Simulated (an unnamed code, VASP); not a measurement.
# Ti32O65 (start site: O_i (6-fold void)): VASP beside the unnamed code

One calculation is typed for both programs; each brings its own data sets. How far apart do they land? The cell is taken from a series of runs on this material, whose earlier steps may have relaxed, scaled, displaced or heated it; both programs get it as it stands.

Main program and level: unnamed code; plane waves, with VASP 6.6.1 beside it; PBEsol.

## 1. Set-up

The cell holds 97 atoms: 32 Ti and 65 O. Its edges and angles: a = 9.092 Å, b = 11.028 Å, c = 9.789 Å, α = 90.0°, β = 90.0°, γ = 90.0°. It derives from TiO2 (TiO2 (Pbcn)). Nearest the centre at fractional (0.000, 0.309, 0.375): O97 at 0.87 Å, O34 at 1.99 Å, O40 at 2.02 Å, O73 at 2.04 Å, O69 at 2.28 Å, Ti17 at 2.29 Å, Ti1 at 2.31 Å, O67 at 2.31 Å.

## 2. The unnamed code: single point, PBEsol, pair 1

The unnamed code runs on its PAW soft_1 files.

A single point takes one fixed geometry, so differences don't come from the geometry; what else differs is listed under the comparison.

input.yaml

```yaml
crystal:
  checkpoint: "../q0_M2.relax.run"
  host: checkpoint
basis:
  ecutwfc: 420
  xc_grid: 2
hamiltonian:
  xc: pbesol
  pseudopotentials: { kind: paw, paw: { folder: soft_1 }, xc_functional: pbe }
kpoints:
  mp_grid: { grid: [1, 1, 1], shift: [0.25, 0.25, 0.25] }
magnetization:
  spin_polarized: true
  initial_magnetization: 2
  spin_locking: { lock_magnetization: hard }
scf:
  occupations: { method: fermi_dirac, width: 0.01 }
  max_iter: 60
output:
  forces: true
  eigenvalues: true
  charged_corrections:
    epsilon: [8.12, 6.56, 7.66]
    static_epsilon: [96.87, 32.6, 88.34]
    defect_position: [0.0, 0.308589, 0.375]
  eigenstates: { localisation: true }
  populations: true
  efg: {}
  band_densities: [{ bands: [v1, v1] }, { bands: [c1, c1] }]
  write_density: true
  write_potential: true
  volumetric_format: npy
  elf: true
checkpoint:
  write: "../q0_M2.pbesol.run"
  compress: false
  write_wavefunctions: false
  write_every: 100000
```

Command:

```sh
> dft run input.yaml --threads 32 --pin off --max-ram 56524MiB --backend cuda --events-out ev --progress --plain --runs-dir out --max-vram 78GiB
```

Numbers of over 12 decimals in the logs are rounded to 6 here.

The program printed:

```text
crystal.checkpoint: the structure is that of <dir>, a `relax` run, at its step 28: its result, under r2scan at a charge of 0 e; 97 atoms read, 4 with a starting moment; this deck's functional is pbesol; this run starts in the magnetic order that was found there; no density is read with it (checkpoint.read); crystal.structure_sha256 for this input is
Engine: dft, aarch64-unknown-linux-gnu
Pseudopotentials: kind: paw
Pseudopotential: Ti, paw, valence charge 12, recommended cutoff 420 eV (normal), soft_1/Ti.paw
Pseudopotential: O, paw, valence charge 6, recommended cutoff 420 eV (normal), soft_1/O.paw
Functional definition: PBEsol
  exchange = pbesol_x
  correlation = pbesol_c
[...]
Crystal: 97 atoms, lattice volume = 981.528 Å³
Basis set: ecut = 420 eV, 19195 PW (Γ), exchange–correlation on 128×150×144 points (8 copies of the dense FFT grid, shifted against one another)
Bands: 485, of which v1, the nominal top of the filled ones, is band 387 counted from 1 (386 counted from 0)
Symmetry: 1 space group operations
Space group: P1 (ITA 1), of the structure as read, at distance tolerance 9.9e-5 Å
Magnetic group: BNS 1.1 (UNI 1), of the structure as read, at distance tolerance 9.9e-5 Å
k-points: 1
Non-local potential: Ti, projectors of the file, l = 0: 3, l = 1: 2, l = 2: 3, l = 3: 1
Non-local potential: O, projectors of the file, l = 0: 2, l = 1: 2, l = 2: 1
PAW form: soft (Blöchl's): semilocal exchange-correlation on the pseudo side does not see the compensation charge
PAW frozen core: Ti, regenerated for the run's functional, and the local potential with it (the file was generated under x = pbe(κ = 0.804, μ = 0.219515), c = pbe(β = 0.066725))
PAW frozen core: O, regenerated for the run's functional, and the local potential with it (the file was generated under x = pbe(κ = 0.804, μ = 0.219515), c = pbe(β = 0.066725))
PAW one-centre angular grid: Ti, 590 points (default); XC on 64 Gauss nodes
PAW one-centre angular grid: O, 110 points (default); XC on 64 Gauss nodes
Initial density: superposition of atomic densities (chi_scale 0.1, normalization cell, long waves kept (reshape's long-wave potential 0.20 eV rms))
Starting moments: Σ|m| = 2 μB on 4 of 97 sites
Initial wavefunctions: pseudopotential atomic-orbital guess
[...]
Functional: x = pbesol(κ = 0.804, μ = 0.123457), c = pbesol(β = 0.046)
SCF iter   1: F=—  HF=-115752.779513 eV  |F-HF|=—  |Δ(HF+E_count)|=         —  Δρ=3.23e-2 (↑3.23e-2 ↓3.18e-2)  dr2=4.68e1  dr2_m=1.55e-1  M=2.000 μB ∫|m|=2.076 μB  β_m=0.30  ethr=3.10e-3  ⟨swp⟩=4.0  Hψ=2943  notcnv=0  defer=6
preconditioner: auto → Resta (q_TF=auto, 2.622 Å⁻¹)  ε∞=8.7  [insulator: Δε(μ)=0.165 eV  Ē_g=9.700 eV  σ=0.010 eV  W_gap=1.00  n_scr=286 (ndim 8)  ℏωp=27.0 eV  f_vac=0.000  D(μ)=0.06/eV (n_scr^D=0)  ε∞_Penn≈8.7]
spin=Collinear: Resta preconditioning applied to the charge; magnetization (m = ρ↑ − ρ↓) channel mixes plain (no charge-response kernel on spin).
SCF iter   2: F=—  HF=-115749.756901 eV  |F-HF|=—  |Δ(HF+E_count)|=    3.02e0  Δρ=2.06e-2 (↑2.00e-2 ↓2.06e-2)  dr2=1.33e1  dr2_m=1.75e-1  M=2.000 μB ∫|m|=2.092 μB  β_m=0.42  ethr=3.10e-3  ⟨swp⟩=2.5  Hψ=1602  notcnv=0  defer=166
SCF iter   3: F=—  HF=-115749.424353 eV  |F-HF|=—  |Δ(HF+E_count)|=   3.33e-1  Δρ=1.27e-2 (↑1.19e-2 ↓1.27e-2)  dr2=5.45e0  dr2_m=4.45e-2  M=2.000 μB ∫|m|=2.102 μB  β_m=0.53  ethr=1.72e-3  ⟨swp⟩=2.5  Hψ=1597  notcnv=0  defer=170
SCF iter   4: F=—  HF=-115749.149291 eV  |F-HF|=—  |Δ(HF+E_count)|=   2.75e-1  Δρ=4.21e-3 (↑3.87e-3 ↓4.21e-3)  dr2=6.59e-1  dr2_m=6.11e-3  M=2.000 μB ∫|m|=2.135 μB  β_m=0.54  ethr=7.04e-4  ⟨swp⟩=4.0  Hψ=1296  notcnv=0  defer=170
SCF iter   5: F=—  HF=-115749.123919 eV  |F-HF|=—  |Δ(HF+E_count)|=   2.54e-2  Δρ=1.98e-3 (↑1.98e-3 ↓1.87e-3)  dr2=1.22e-1  dr2_m=2.46e-3  M=2.000 μB ∫|m|=2.142 μB  β_m=0.65  ethr=8.52e-5  ⟨swp⟩=3.0  Hψ=1610  notcnv=0  defer=164
SCF iter   6: F=—  HF=-115749.166869 eV  |F-HF|=—  |Δ(HF+E_count)|=   4.30e-2  Δρ=9.19e-4 (↑7.94e-4 ↓9.19e-4)  dr2=2.57e-2  dr2_m=9.15e-4  M=2.000 μB ∫|m|=2.142 μB  β_m=0.71  ethr=1.57e-5  ⟨swp⟩=6.0  Hψ=1393  notcnv=0  defer=164
[...]
SCF 1 converged in 15 iterations: F = -115749.178532 eV  dr2 = 1.60e-8
[...]
SCF converged after 15 iterations
[...]
--- Löwdin populations: 97 sites ---
  site symbol       q [e]    m [muB]
     0     Ti     10.6171    -0.0141
     1     Ti     10.6503    -0.0132
     2     Ti     10.6287     0.0070
     3     Ti     10.6224    -0.0043
     4      O      6.6298     0.0362
     5      O      6.6490     0.0169
     6      O      6.6419     0.0054
     7      O      6.5569     0.2908
     8      O      6.6458     0.0009
     9      O      6.6552     0.0008
    10      O      6.6489     0.0033
    11      O      6.6424     0.0089
    12     Ti     10.6207     0.0011
    13     Ti     10.6225    -0.0003
    14     Ti     10.6257     0.0005
    15     Ti     10.6235    -0.0002
    16      O      6.6432     0.0001
    17      O      6.6443     0.0042
    18      O      6.6501    -0.0000
    19      O      6.6504     0.0001
    20      O      6.6433     0.0016
    21      O      6.6484     0.0001
    22      O      6.6474     0.0012
    23      O      6.6480    -0.0003
[...]
89      O      6.6526     0.0001
    90      O      6.6464     0.0001
    91      O      6.6500    -0.0000
    92      O      6.6524     0.0002
    93      O      6.6479     0.0002
    94      O      6.6449     0.0006
    95      O      6.6468    -0.0000
    96      O      6.3490     0.8933
  spilling = 0.003277 (of n_electrons = 774.000000)
--- Band densities, each state counted as filled ---
  window                                       electrons  max residual (eV)  cut levels
  bands: [v1, v1]                    1.000000 + 1.000000             3.9e-5           0
  bands: [c1, c1]                    1.000000 + 1.000000             3.9e-5           0
```

The job ended after 7.2 s (1 × NVIDIA GB200 (shared by up to 2 runs) with 32 threads of Arm Neoverse V2, shared host; peak memory 2.3 GiB).

## 3. VASP: single point, PBEsol, pair 1

The same cell, functional, mesh and smearing now go to VASP, with its own data sets.

Lines of VASP's logs that name or quote its potential files are left out.

INCAR

```
SYSTEM = Ti32O65
PREC = Accurate
ENCUT = 520
EDIFF = 1E-06
NELM = 200
ISMEAR = -1
SIGMA = 0.01
LREAL = Auto
ALGO = Normal
GGA = PS
NBANDS = 456
ISPIN = 2
MAGMOM = -0.01 -0 0.01 -0 0 -0 0 -0 0 0 -0 -0 0 -0 0 0 0.01 0 0 0 -0 0 0 0 0 0 -0 0 0 0 -0 0 0.03 0.02 0 0.26 0 0 0 0.01 0 0 -0 0 0 0 0 -0 0 0 0 0 0 0 0 0 0 0 0 0 0 0 0 0 -0 0.01 0.27 0 0.28 0.02 -0 0.01 0.01 0 0 0 0 0 0 0 0 0 0.01 0 0.02 0.01 0 0 0 0 0 0 0 0 0 0 0.8
LASPH = .TRUE.
LMAXMIX = 4
LORBIT = 11
LWAVE = .FALSE.
LCHARG = .FALSE.
ISIF = 2
ISYM = 0
NUPDOWN = 2
GGA_COMPAT = .FALSE.
NCORE = 2
```

POSCAR

```
Ti32O65
1.0
    9.0921830200      0.0000000000      0.0000000000
    0.0000000000     11.0276845349      0.0000000000
    0.0000000000      0.0000000000      9.7892710761
Ti O
32 65
Direct
    0.2511730465      0.3386987645      0.3756829973
    0.9933650317      0.4126348127      0.1300918192
    0.2542628425      0.1609082982      0.1250356606
    0.0035531419      0.0850930718      0.3787910033
[... 1 atom line left out ...]
    0.0014942202      0.4123863853      0.6245855506
    0.2507812728      0.1616680445      0.6262971189
[... 4 atom lines left out ...]
    0.9983302602      0.5933474733      0.3773362122
[... 4 atom lines left out ...]
    0.7502134540      0.3364213372      0.3756408347
[... 1 atom line left out ...]
    0.7430662805      0.1583803751      0.1186798606
[... 3 atom lines left out ...]
    0.7498319888      0.1619702962      0.6267459341
[... 9 atom lines left out ...]
    0.3743537154      0.3067935817      0.0344281663
    0.1150248229      0.4430767056      0.4593004688
    0.3904800253      0.4410233139      0.2938156560
    0.1708482561      0.3193742226      0.1908044899
    0.3665205848      0.1895225210      0.2914942097
    0.1125648944      0.0637777717      0.2105297863
[... 1 atom line left out ...]
    0.1400729031      0.1892101050      0.4610781244
    0.3653285968      0.3099153044      0.5401791820
    0.1122806129      0.4391449423      0.9604083256
[... 1 atom line left out ...]
    0.1365152795      0.3091790584      0.7095324002
[... 1 atom line left out ...]
    0.1153636441      0.0586295786      0.7110260753
    0.3857923612      0.0578032080      0.5415292686
    0.1373769807      0.1905218698      0.9595190227
[... 1 atom line left out ...]
    0.1133785900      0.9421380307      0.4595937675
[... 3 atom lines left out ...]
    0.1122327452      0.5591641816      0.2127364895
[... 1 atom line left out ...]
    0.1363162690      0.6934667062      0.4624945913
[... 5 atom lines left out ...]
    0.1162123450      0.5584900826      0.7110659353
    0.3868013781      0.5593398285      0.5415905364
[... 1 atom line left out ...]
    0.8626326202      0.3071798123      0.0405600756
    0.6167785399      0.4399037638      0.4605646331
    0.8613322318      0.4668844108      0.2901325237
    0.6377055100      0.3087201883      0.2094894370
    0.8385173538      0.1667652127      0.2972074634
[... 1 atom line left out ...]
    0.8852043693      0.0578821197      0.0404345998
    0.6312698024      0.1922964594      0.4641421708
    0.8648316904      0.3086888333      0.5410278566
[... 1 atom line left out ...]
    0.8860922458      0.4407457704      0.7899459990
    0.6362745233      0.3089593232      0.7105780982
    0.8650310567      0.1909470728      0.7915662358
[... 1 atom line left out ...]
    0.8867588082      0.0589428112      0.5437855641
[... 3 atom lines left out ...]
    0.8876782326      0.9387652695      0.2914456601
[... 1 atom line left out ...]
    0.8662492371      0.6972892503      0.2905442704
[... 1 atom line left out ...]
    0.8858389062      0.5573633325      0.0408703136
[... 7 atom lines left out ...]
    0.8879788237      0.5606166269      0.5435264094
[... 1 atom line left out ...]
    0.9763734416      0.3061845044      0.2894008293
```

KPOINTS

```
Points of the shifted mesh
1
Reciprocal
 0.2500000000  0.2500000000  0.2500000000 1
```

The projector-augmented-wave data sets are Ti_sv and O (PBE family, release 64).

Command:

```sh
> mpirun -np 8 vasp_std
```

The program printed:

```text
[banner, memory and clock lines left out]
running    8 mpi-ranks, on    1 nodes
[...]
|                                                                             |
|               ----> ADVICE to this user running VASP <----                  |
|                                                                             |
|     You enforced a specific xc type in the INCAR file but a different       |
|     [... a line on the potential file left out ...]
|     I HOPE YOU KNOW WHAT YOU ARE DOING!                                     |
|                                                                             |

 LDA part: xc-table for (Slater+PW92), standard interpolation
 POSCAR, INCAR and KPOINTS ok, starting setup
[...]
entering main loop
       N       E                     dE             d eps       ncg     rms          rms(c)
DAV:   1     0.135707409667E+05    0.13571E+05   -0.36878E+05  1824   0.204E+03
DAV:   2     0.217625606462E+04   -0.11394E+05   -0.10931E+05  1824   0.660E+02
DAV:   3    -0.807876335963E+03   -0.29841E+04   -0.28715E+04  2176   0.286E+02
DAV:   4    -0.113412802250E+04   -0.32625E+03   -0.32446E+03  2448   0.101E+02
[...]
DAV:  17    -0.899716805202E+03   -0.18945E-05   -0.58687E-05  2752   0.222E-02    0.143E-02
DAV:  18    -0.899716808314E+03   -0.31122E-05   -0.13640E-05  2520   0.100E-02    0.743E-03
DAV:  19    -0.899716809060E+03   -0.74603E-06   -0.56854E-06  1800   0.596E-03
   1 F= -.89971681E+03 E0= -.89971681E+03  d E =-.424941E-11  mag=     2.0000
```

Hardware: 8 MPI ranks of AMD EPYC 9R45 (Zen 5), shared host.

From OUTCAR (step 3):

```text
  FREE ENERGIE OF THE ION-ELECTRON SYSTEM (eV)
  ---------------------------------------------------
  free  energy   TOTEN  =      -899.7168090601 eV

  energy  without entropy=     -899.7168090601  energy(sigma->0) =     -899.71680906

 magnetization (x)
# of ion       s       p       d       tot
------------------------------------------
    1       -0.000  -0.000  -0.008  -0.009
    2       -0.002  -0.001  -0.004  -0.006
    3        0.000   0.000   0.008   0.008
    4       -0.000  -0.000  -0.002  -0.003
    5       -0.000  -0.000   0.001   0.001
    6        0.000  -0.000  -0.000  -0.000
    7       -0.000   0.000   0.001   0.001
    8       -0.000  -0.000  -0.000  -0.000
    9        0.000   0.000   0.000   0.000
   10        0.000   0.000  -0.000   0.000
   11       -0.000   0.000  -0.000  -0.000
   12       -0.000  -0.000  -0.002  -0.002
   13        0.000   0.000   0.000   0.000
[...]
--------------------------------------------------
tot          0.025   1.687   0.020   1.732
```

The magnetic state follows from one typed start and may not be the lowest. The PAW data sets were made with PBE, which is usual practice but a small mismatch for other functionals.

## 4. Differences

Known differences besides the potentials themselves: VASP starts from the moments at which the unnamed code ended; the cutoff is 420 eV in the unnamed code and 520 eV in VASP (PREC = Accurate, projectors in real space); the unnamed code makes its cores anew for this functional, VASP keeps those of its PBE data sets; site moments are counted in spheres of each program's own size. Total energies have different zeros and are not compared.

Both answers:

| quantity | unnamed code | VASP | difference |
| --- | --- | --- | --- |
| total moment, fixed by the input (μB) | 2.00 | 2.00 | 0.00 |
| moment on O97 (μB) | 0.80 | 0.76 | +0.04 |
| moment on O69 (μB) | 0.28 | 0.27 | +0.01 |
| moment on O67 (μB) | 0.27 | 0.26 | +0.01 |
| moment on O36 (μB) | 0.26 | 0.25 | +0.01 |

Forces on 8 of the 97 atoms, those with the largest forces and the largest differences (eV/Å; atoms numbered as in POSCAR):

| atom | unnamed code x, y, z | VASP x, y, z |
| --- | --- | --- |
| Ti1 | -0.059, -0.020, 0.018 | -0.069, -0.052, 0.021 |
| Ti2 | -0.056, -0.048, 0.121 | -0.037, -0.006, 0.105 |
| Ti12 | 0.009, -0.036, -0.013 | 0.012, -0.071, -0.008 |
| Ti17 | 0.161, -0.103, -0.070 | 0.168, -0.126, -0.068 |
| Ti18 | 0.036, 0.022, 0.017 | 0.036, 0.058, 0.022 |
| Ti20 | 0.000, -0.018, 0.011 | 0.009, -0.058, 0.003 |
| O67 | 0.033, 0.049, -0.023 | 0.020, 0.073, -0.024 |
| O97 | -0.072, 0.067, -0.035 | -0.068, 0.030, 0.009 |

The forces differ by 17 meV/Å r.m.s., which is 59.2 % of the r.m.s. force of 0.029 eV/Å (both taken over all components).

## 5. The unnamed code: single point, PBEsol, pair 2

A single point takes one fixed geometry, so differences don't come from the geometry; what else differs is listed under the comparison.

The cell is taken from a series of runs on this material, whose earlier steps may have relaxed, scaled, displaced or heated it; both programs get it as it stands.

input.yaml, the sections that differ from step 2:

```yaml
crystal:
  checkpoint: "../qm1_M1.relax.run"
  host: checkpoint
total_charge: -1
magnetization:
  spin_polarized: true
  initial_magnetization: 1
  spin_locking: { lock_magnetization: hard }
output:
  forces: true
  eigenvalues: true
  charged_corrections:
    epsilon: [8.12, 6.56, 7.66]
    static_epsilon: [96.87, 32.6, 88.34]
    defect_position: [0.0, 0.308589, 0.375]
  eigenstates: { localisation: true }
  populations: true
  efg: {}
checkpoint:
  write: "../qm1_M1.pbesol.run"
  compress: false
  write_wavefunctions: false
  write_every: 100000
# basis, hamiltonian, kpoints, scf: as in step 2
```

Command:

```sh
> dft run input.yaml --threads 32 --pin off --max-ram 56524MiB --backend cuda --events-out ev --progress --plain --runs-dir out --max-vram 78GiB
```

The program printed:

```text
[...]
Crystal: 97 atoms, lattice volume = 981.528 Å³
Basis set: ecut = 420 eV, 19195 PW (Γ), exchange–correlation on 128×150×144 points (8 copies of the dense FFT grid, shifted against one another)
Bands: 485, of which v1, the nominal top of the filled ones, is band 388 counted from 1 (387 counted from 0)
Symmetry: 1 space group operations
[...]
k-points: 1
[...]
Starting moments: Σ|m| = 1 μB on 2 of 97 sites
[...]
SCF converged after 14 iterations
[...]
--- Löwdin populations: 97 sites ---
  site symbol       q [e]    m [muB]
     0     Ti     10.6330    -0.0040
     1     Ti     10.6437    -0.0045
     2     Ti     10.6356     0.0039
     3     Ti     10.6484    -0.0104
     4      O      6.6441     0.0064
     5      O      6.6640     0.0049
     6      O      6.6476     0.0007
     7      O      6.6033     0.0707
[...]
93      O      6.6545     0.0001
    94      O      6.6501     0.0002
    95      O      6.6576     0.0000
    96      O      6.4814     0.4834
  spilling = 0.003326 (of n_electrons = 775.000000)
```

It took 7.3 s on 1 × NVIDIA GB200 (shared by up to 2 runs) with 32 threads of Arm Neoverse V2, shared host; peak memory 2.1 GiB.

(Continued in part 2 of 2.)

[Lines on the potential files, build, host, timing and source positions are cut from VASP's logs without a mark.]

[Logs are printed without paths, hosts, clocks, repeated set-up lines and the standing remarks that a program may print on its own settings, such as how far it seeks lower states.]

[Hosts, paths, dates, database ids (printed as entryN), source tags and the programs' standing remarks are cut or masked in the printed files.]

[VASP runs that did not converge can be left out without a line of their own.]
